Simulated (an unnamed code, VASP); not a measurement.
# Cross-check of LaCo2P2 between VASP and the unnamed code, part 2 of 2

One calculation is typed for both programs; each brings its own data sets and cutoff. How far apart do they land? The cell is taken from a series of VASP runs on this material, whose earlier steps may have relaxed, scaled or displaced it; both programs get it as it stands. Other levels of theory on this material are compared in a session of their own.

VASP 6.6.1 and the unnamed code.

So far. Step 2 (VASP: single point, PBEsol, DFT+U): The run ends at a pressure of -4.56 GPa, with forces up to 0.13 eV/Å.

### Step 3. The unnamed code: single point, PBEsol, DFT+U

Level of this step: the unnamed code beside VASP: Kohn-Sham DFT, plane waves, PBEsol, DFT+U (unnamed code).

The unnamed code runs on its default PAW (the set named soft_2) files.

The same cell, functional, mesh and smearing now go to the unnamed code, which takes its cutoff from its data sets.

The input, input.yaml:

```yaml
crystal:
  lattice:
    - [-1.9001893235, 1.9001893235, 5.5070500327]
    - [1.9001893235, -1.9001893235, 5.5070500327]
    - [1.9001893235, 1.9001893235, -5.5070500327]
  atoms:
    - { symbol: La, position: [0.0, 0.0, 0.0] }
    - { symbol: Co, position: [0.25, 0.75, 0.5], spin: 2.0 }
    - { symbol: Co, position: [0.75, 0.25, 0.5], spin: 2.0 }
    - { symbol: P, position: [0.64965091, 0.64965091, 0.0] }
    - { symbol: P, position: [0.35034909, 0.35034909, 0.0] }
hamiltonian:
  xc: pbesol
  pseudopotentials: { kind: paw }
  hubbard: { sites: [{ species: Co, l: d, u_eff: 1.0 }] }
magnetization:
  spin_polarized: true
kpoints:
  mp_grid: { grid: [12, 12, 12] }
scf:
  occupations: { method: methfessel_paxton, width: 0.15 }
  n_extra_bands: 9
output:
  forces: true
  stress: true
  eigenvalues: true
```

Launch:

```console
$ dft run input.yaml --threads 2 --pin off --max-ram 4608MiB --backend cpu --events-out ev --progress --plain --runs-dir out
```

Numbers of over 12 decimals in the logs are rounded to 6 here.

Log:

```text
basis.fft_grid_basis auto: the FFT boxes are laid along the combinations [[1, 0, 1], [0, 1, 1], [0, 0, 1]] of the cell's own vectors, 3.800, 3.800 and 6.128 Å long. The dense box has 27×27×45 points. Along the cell's own vectors, as sized, it would have 45×45×45, 2.78 times as many. Of the 16 symmetry operations that the crystal satisfies within crystal.symmetry.tolerance (time reversal apart; of a slab, those that k [...]
La: projections on atomic orbitals take those of the free atom [Kr 4d10] 4f0 5s2 5p6 5d1 6s2, of charge +0.00 (hamiltonian.pseudopotentials.projection_atoms); the dataset's partial waves leave at most 1.9e-5 of an orbital's norm unspanned inside its sphere
Co: projections on atomic orbitals take those of the free atom [Ne] 3s2 3p6 3d7 4s2, of charge +0.00 (hamiltonian.pseudopotentials.projection_atoms); the dataset's partial waves leave at most 1.4e-6 of an orbital's norm unspanned inside its sphere
P: projections on atomic orbitals take those of the free atom [Ne] 3s2 3p3, of charge +0.00 (hamiltonian.pseudopotentials.projection_atoms); the dataset's partial waves leave at most 1.0e-7 of an orbital's norm unspanned inside its sphere
scf.n_extra_bands = 9 over 28 filled bands (N_el = 55.0): the run solves 37 bands
Engine: dft, aarch64-unknown-linux-gnu
Pseudopotentials: kind: paw
Pseudopotential: La, paw, valence charge 11, recommended cutoff 420 eV (normal), La.paw
Pseudopotential: Co, paw, valence charge 17, recommended cutoff 420 eV (normal), Co.paw
Pseudopotential: P, paw, valence charge 5, recommended cutoff 420 eV (normal), P.paw
Functional definition: PBEsol
  exchange = pbesol_x
  correlation = pbesol_c
Crystal: 5 atoms, lattice volume = 79.538 Å³
Basis set: ecut = 420 eV, 1567 PW (Γ), FFT grids on a1+a3, a2+a3, a3, exchange–correlation on 54×54×90 points (8 copies of the dense FFT grid, shifted against one another)
Bands: 37, of which v1, the nominal top of the filled ones, is band 28 counted from 1 (27 counted from 0)
Symmetry: 16 space group operations
Space group: I4/mmm (ITA 139), of the structure as read, at distance tolerance 4.3e-5 Å
Magnetic group: BNS 139.531 (UNI 1191), of the structure as read, at distance tolerance 4.3e-5 Å
k-points: 163 of 1728
Non-local potential: La, projectors of the file, l = 0: 3, l = 1: 2, l = 2: 2, l = 3: 3
Non-local potential: Co, projectors of the file, l = 0: 3, l = 1: 2, l = 2: 3, l = 3: 1
Non-local potential: P, projectors of the file, l = 0: 2, l = 1: 2, l = 2: 2
PAW form: soft (Blöchl's): semilocal exchange-correlation on the pseudo side does not see the compensation charge
PAW frozen core: La, regenerated for the run's functional, and the local potential with it (the file was generated under x = pbe(κ = 0.804, μ = 0.219515), c = pbe(β = 0.066725))
PAW frozen core: Co, regenerated for the run's functional, and the local potential with it (the file was generated under x = pbe(κ = 0.804, μ = 0.219515), c = pbe(β = 0.066725))
PAW frozen core: P, regenerated for the run's functional, and the local potential with it (the file was generated under x = pbe(κ = 0.804, μ = 0.219515), c = pbe(β = 0.066725))
PAW one-centre angular grid: La, 590 points (default); XC on 64 Gauss nodes
PAW one-centre angular grid: Co, 590 points (default); XC on 64 Gauss nodes
PAW one-centre angular grid: P, 110 points (default); XC on 64 Gauss nodes
Initial density: superposition of atomic densities (chi_scale 0.1, normalization cell, long waves kept (reshape's long-wave potential 0.01 eV rms))
Starting moments: Σ|m| = 4 μB on 2 of 5 sites
Initial wavefunctions: pseudopotential atomic-orbital guess
Functional: x = pbesol(κ = 0.804, μ = 0.123457), c = pbesol(β = 0.046)
SCF iter   1: F=—  HF=-17832.560203 eV  |F-HF|=—  |Δ(HF+E_count)|=         —  Δρ=1.12e-1 (↑1.12e-1 ↓9.65e-2)  dr2=3.22e1  dr2_m=9.27e-2  M=3.340 μB ∫|m|=3.814 μB  β_m=0.30  ethr=3.10e-3  ⟨swp⟩=5.1  Hψ=46570  notcnv=0
preconditioner: auto → Kerker (q_TF=auto, 2.566 Å⁻¹)  [metal: Δε(μ)=0.003 eV  Ē_g=7.461 eV  σ=0.150 eV  W_gap=0.01  n_scr=24 (ndim 8)  ℏωp=25.3 eV  f_vac=0.000  D(μ)=5.90/eV (n_scr^D=62)]
spin=Collinear: Kerker preconditioning applied to the charge; magnetization (m = ρ↑ − ρ↓) channel mixes plain (no charge-response kernel on spin).
SCF iter   2: F=—  HF=-17831.592818 eV  |F-HF|=—  |Δ(HF+E_count)|=   9.67e-1  Δρ=1.23e-1 (↑1.98e-2 ↓1.23e-1)  dr2=1.02e1  dr2_m=2.49e0  M=2.043 μB ∫|m|=2.277 μB  β_m=0.30  ethr=3.10e-3  ⟨swp⟩=3.4  Hψ=29981  notcnv=0  defer=842
SCF iter   3: F=—  HF=-17830.816587 eV  |F-HF|=—  |Δ(HF+E_count)|=   7.76e-1  Δρ=4.36e-2 (↑3.21e-2 ↓4.36e-2)  dr2=3.00e-1  dr2_m=9.77e-1  M=2.072 μB ∫|m|=2.398 μB  β_m=0.30  ethr=3.10e-3  ⟨swp⟩=2.6  Hψ=22301  notcnv=0  defer=958
SCF iter   4: F=—  HF=-17830.929548 eV  |F-HF|=—  |Δ(HF+E_count)|=   1.13e-1  Δρ=3.19e-2 (↑3.19e-2 ↓3.15e-2)  dr2=8.70e-2  dr2_m=7.06e-1  M=1.937 μB ∫|m|=2.260 μB  β_m=0.30  ethr=5.45e-4  ⟨swp⟩=2.2  Hψ=17679  notcnv=0  defer=949
SCF iter   5: F=—  HF=-17831.035171 eV  |F-HF|=—  |Δ(HF+E_count)|=   1.06e-1  Δρ=3.17e-2 (↑2.29e-2 ↓3.17e-2)  dr2=7.84e-2  dr2_m=5.41e-1  M=1.819 μB ∫|m|=2.111 μB  β_m=0.30  ethr=1.58e-4  ⟨swp⟩=2.2  Hψ=22365  notcnv=0  defer=949
[...]
Symmetry: 1 space group operations
k-points: 868 of 1728 (time reversal used)
Starting moments: Σ|m| = 6 μB on 2 of 5 sites
[...]
preconditioner: auto → Kerker (q_TF=auto, 2.566 Å⁻¹)  [metal: Δε(μ)=0.002 eV  Ē_g=7.596 eV  σ=0.150 eV  W_gap=0.01  n_scr=24 (ndim 8)  ℏωp=25.3 eV  f_vac=0.000  D(μ)=5.12/eV (n_scr^D=52)]
spin=Collinear: Kerker preconditioning applied to the charge; magnetization (m = ρ↑ − ρ↓) channel mixes plain (no charge-response kernel on spin).
[...]
SCF iter  13: F=—  HF=-17831.197056 eV  |F-HF|=—  |Δ(HF+E_count)|=   9.42e-6  Δρ=3.50e-4 (↑3.50e-4 ↓2.56e-4)  dr2=2.96e-4  dr2_m=2.04e-6  M=1.128 μB ∫|m|=1.282 μB  β_m=0.78  ethr=3.37e-7  ⟨swp⟩=2.0  Hψ=100188  notcnv=0  defer=3700
SCF iter  14: F=—  HF=-17831.179530 eV  |F-HF|=—  |Δ(HF+E_count)|=         —  Δρ=2.50e-4 (↑1.69e-4 ↓2.50e-4)  dr2=2.75e-5  dr2_m=2.66e-5  M=1.117 μB ∫|m|=1.276 μB  β_m=0.78  ethr=3.37e-7  ⟨swp⟩=2.0  Hψ=75286  notcnv=0  defer=3705
Mixer restart at iter 14: flushing history
iteration 14: the input's own smearing fills from here on; a Gaussian of 0.15 eV has filled iterations ahead of it
SCF iter  15: F=—  HF=-17831.179551 eV  |F-HF|=—  |Δ(HF+E_count)|=   2.08e-5  S|Δr|=    0.00e0  Δρ=3.23e-4 (↑3.23e-4 ↓1.44e-4)  dr2=1.14e-4  dr2_m=9.99e-6  M=1.114 μB ∫|m|=1.274 μB  β_m=0.79  ethr=5.00e-8  ⟨swp⟩=2.0  Hψ=94686  notcnv=0  defer=3854
SCF iter  16: F=—  HF=-17831.179582 eV  |F-HF|=—  |Δ(HF+E_count)|=   3.11e-5  S|Δr|=    0.00e0  Δρ=5.16e-4 (↑3.85e-4 ↓5.16e-4)  dr2=4.92e-4  dr2_m=4.07e-6  M=1.114 μB ∫|m|=1.273 μB  β_m=0.29  ethr=5.00e-8  ⟨swp⟩=2.0  Hψ=109289  notcnv=0  defer=3858  recentre
SCF iter  17: F=—  HF=-17831.179548 eV  |F-HF|=—  |Δ(HF+E_count)|=   3.37e-5  S|Δr|=    0.00e0  Δρ=2.36e-4 (↑1.69e-4 ↓2.36e-4)  dr2=9.32e-5  dr2_m=4.00e-6  M=1.113 μB ∫|m|=1.273 μB  β_m=0.33  ethr=5.00e-8  ⟨swp⟩=2.0  Hψ=108232  notcnv=0  defer=3840
SCF iter  18: F=—  HF=-17831.179545 eV  |F-HF|=—  |Δ(HF+E_count)|=   3.00e-6  S|Δr|=    0.00e0  Δρ=4.42e-5 (↑4.42e-5 ↓2.12e-5)  dr2=1.62e-6  dr2_m=3.35e-7  M=1.112 μB ∫|m|=1.272 μB  β_m=0.51  ethr=5.00e-8  ⟨swp⟩=2.0  Hψ=74693  notcnv=0  defer=3836
SCF iter  19: F=—  HF=-17831.179545 eV  |F-HF|=—  |Δ(HF+E_count)|=   5.73e-8  S|Δr|=    0.00e0  Δρ=1.07e-5 (↑6.74e-6 ↓1.07e-5)  dr2=3.68e-8  dr2_m=4.38e-8  M=1.112 μB ∫|m|=1.271 μB  β_m=0.75  ethr=1.82e-10  ⟨swp⟩=11.4  Hψ=326898  notcnv=0
SCF iter  20: F=—  HF=-17831.179545 eV  |F-HF|=—  |Δ(HF+E_count)|=   3.98e-8  S|Δr|=    0.00e0  Δρ=6.76e-6 (↑2.76e-6 ↓6.76e-6)  dr2=3.94e-8  dr2_m=5.91e-9  M=1.112 μB ∫|m|=1.271 μB  β_m=0.88  ethr=6.69e-11  ⟨swp⟩=4.0  Hψ=178890  notcnv=0
SCF iter  21: F=-17831.179545 eV  HF=-17831.179545 eV  |F-HF|=1.76e-8  |Δ(HF+E_count)|=   6.77e-9  S|Δr|=    0.00e0  Δρ=2.77e-6 (↑2.58e-6 ↓2.77e-6)  dr2=1.77e-8  dr2_m=1.12e-10  M=1.112 μB ∫|m|=1.271 μB  ethr=6.69e-11  ⟨swp⟩=3.7  Hψ=168963  notcnv=0
SCF 2 converged in 21 iterations: F = -17831.179545 eV  dr2 = 1.77e-8
an SCF from ferromagnetic starting moments (0.00, 3.00, 3.00, 0.00, 0.00 Bohr magnetons, atom by atom) closed no lower than the state that the run had reached (+0.00 meV in free energy), which stands; the SCF set out from the atoms and, under a Hubbard term, can stand on another filling of the shells than the run's state, so that by this SCF it is not known whether that order lies lower
this state was not tested for a lower state beside it, because cold or Methfessel-Paxton smearing, or corrected tetrahedra, fill the levels in a way that the test cannot read (fill_not_monotonic; see scf.lower_state_search)
SCF converged after 32 iterations
Magnetization: 1.1115 μB (28.0558 up, 26.9442 down)
Absolute magnetization: 1.2733 μB (∫|ρ↑−ρ↓|, with the PAW one-centre terms)
Spin contamination: 0.0403 ħ² per cell (⟨S²⟩ above its minimum at these occupations)
Per-site moments (μB) at R_I (Å): [(0.00421668, 1.300405), (0.555554, 0.906779), (0.555554, 0.906779), (0.00366079, 0.906779), (0.00366079, 0.906779)]
Free energy (F): -17831.179545 eV
Harris-Foulkes:  -17831.179545 eV  (|F-HF|=4.71e-9)
Internal energy: -17831.179620 eV  (E = F + TS)
E sigma→0 (E₀):  -17831.179564 eV
Entropy (-TS):   0.000074 eV (0.015 meV/atom)
Fermi energy:    14.163368 eV
--- Per-component energies (eV) ---
  E_band       = -577.460706
  E_kinetic    = 1253.493495
  E_local      = -9152.571152  (includes V_loc(G=0)·N_el)
  E_nonlocal   = 1081.953707
  E_hartree    = 3996.851029
  E_xc         = -580.887203
  E_vxc        = -684.373926  (∫ρ·V_xc dr)
  E_hubbard    = 1.509874  (on-site DFT+U / exact-exchange correction)
  E_vhub       = -4.993459  (the Hubbard potential's part of the band-sum identity)
  E_paw        = -9407.829138  (= ΣΔE_a)
  E_vpaw       = -1064.681469  (= ΣTr[D̂ρ^β])
  E_aug_tail   = 0.000150  (compensation charges beyond the density's cutoff)
  E_ewald      = -5024.338922
  E_core_change = 0.638540  (= ΣΔE_core)
  E_smearing   = 0.000074  (= −TS)
  E_closure    = -0.000000  (closes the sum)
  Σ components = -17831.179545   (vs F -17831.179545, Δ=0.00e0)
--- Forces (eV/Å), atoms counted from 1 ---
  atom   1  La    -0.00000000     0.00000000     0.00000000
  atom   2  Co     0.00000000     0.00000000     0.00000000
  atom   3  Co     0.00000000     0.00000000     0.00000000
  atom   4  P      0.00000000     0.00000000    -0.18951246
  atom   5  P      0.00000000     0.00000000     0.18951246
  max |Σ_I F_I| component: 5.55e-17 eV/Å
--- Stress (GPa, compression-positive) ---
       -4.042837       0.000000       0.000000
        0.000000      -4.042837       0.000000
        0.000000       0.000000      -3.328974
  P = ⅓ Tr σ = -3.8049 GPa (-38.049 kbar)
--- Band table (eV; the first three rows and the last of 326) ---
  k-point 0 ↑: bands = [... 24 lower, 12.9958, 12.9958, 13.1827, 13.4572, 15.6745, 15.6745, 16.1091, 16.2530, ... 5 higher]
  k-point 1 ↑: bands = [... 24 lower, 12.7757, 12.8995, 13.3856, 13.5509, 15.2152, 15.7667, 16.2313, 16.3011, ... 5 higher]
  k-point 2 ↑: bands = [... 24 lower, 12.5577, 12.6681, 13.5487, 13.7555, 14.5043, 15.9835, 16.2698, 16.4442, ... 5 higher]
  k-point 162 ↓: bands = [... 24 lower, 13.6724, 13.6724, 14.5061, 14.6241, 14.7826, 15.9049, 16.3332, 16.3332, ... 5 higher]
Occupation matrices written to <dir>
```

It took 14 min on 2 threads of Arm Neoverse V2, shared host; peak memory 4.5 GiB.

In the SCF lines HF is the Harris–Foulkes energy and dr2 the Hartree energy of the density residual, in eV; the loop may stop once dr2 is under the threshold and the program's other checks hold. Hψ counts applications of the Hamiltonian.

The run ends at a pressure of -3.80 GPa, with forces up to 0.19 eV/Å.

### Step 4. Side by side

Known differences besides the potentials themselves: U acts on the PAW sphere in VASP and on atomic orbitals in the unnamed code, so only states and trends compare; the data sets hold 55 valence electrons in the unnamed code (default PAW (the set named soft_2) files) and 39 in VASP; the cutoff is 420 eV in the unnamed code and 400 eV in VASP; the unnamed code makes its cores anew for this functional, VASP keeps those of its PBE data sets; site moments are counted in spheres of each program's own size. Total energies have different zeros and are not compared.

Both answers:

| quantity | unnamed code | VASP | difference |
| --- | --- | --- | --- |
| pressure (GPa) | -3.80 | -4.56 | +0.75 |
| pressure without the unnamed code's Pulay correction (GPa) | -3.87 | -4.56 | +0.68 |
| total moment (μB) | 1.11 | 1.13 | -0.02 |
| moment on Co2 (μB) | 0.56 | 0.56 | -0.01 |
| moment on Co3 (μB) | 0.56 | 0.56 | -0.01 |

Forces (eV/Å; atoms numbered as in POSCAR):

```
atom       unnamed x, y, z          VASP x, y, z
 La1   0.000, 0.000, 0.000   0.000, 0.000, 0.000
 Co2   0.000, 0.000, 0.000   0.000, 0.000, 0.000
 Co3   0.000, 0.000, 0.000   0.000, 0.000, 0.000
  P4  0.000, 0.000, -0.190  0.000, 0.000, -0.131
  P5   0.000, 0.000, 0.190   0.000, 0.000, 0.131
```

The forces differ by 21 meV/Å r.m.s., which is 45.0 % of the r.m.s. force of 0.05 eV/Å (both taken over all components). The unnamed code's pressure holds a Pulay correction of 0.07 GPa; VASP's holds none.

### Step 5. Results

```json
{
 "r.m.s. force difference (single point, PBEsol, DFT+U)": "21 meV/Å",
 "difference in pressure (single point, PBEsol, DFT+U)": "0.75 GPa"
}
```

In words: The r.m.s. force difference is 21 meV/Å (single point, PBEsol, DFT+U). 3 further runs of this series are not shown here. How closely two codes agree says nothing of how well the functional describes the real material.

[Lines on the potential files, build, host, timing and source positions are cut from VASP's logs without a mark.]

[Logs are printed without paths, hosts, clocks, repeated set-up lines and the standing remarks that a program may print on its own settings, such as how far it seeks lower states.]

[Hosts, paths, dates, database ids (printed as entryN), source tags and the programs' standing remarks are cut or masked in the printed files.]
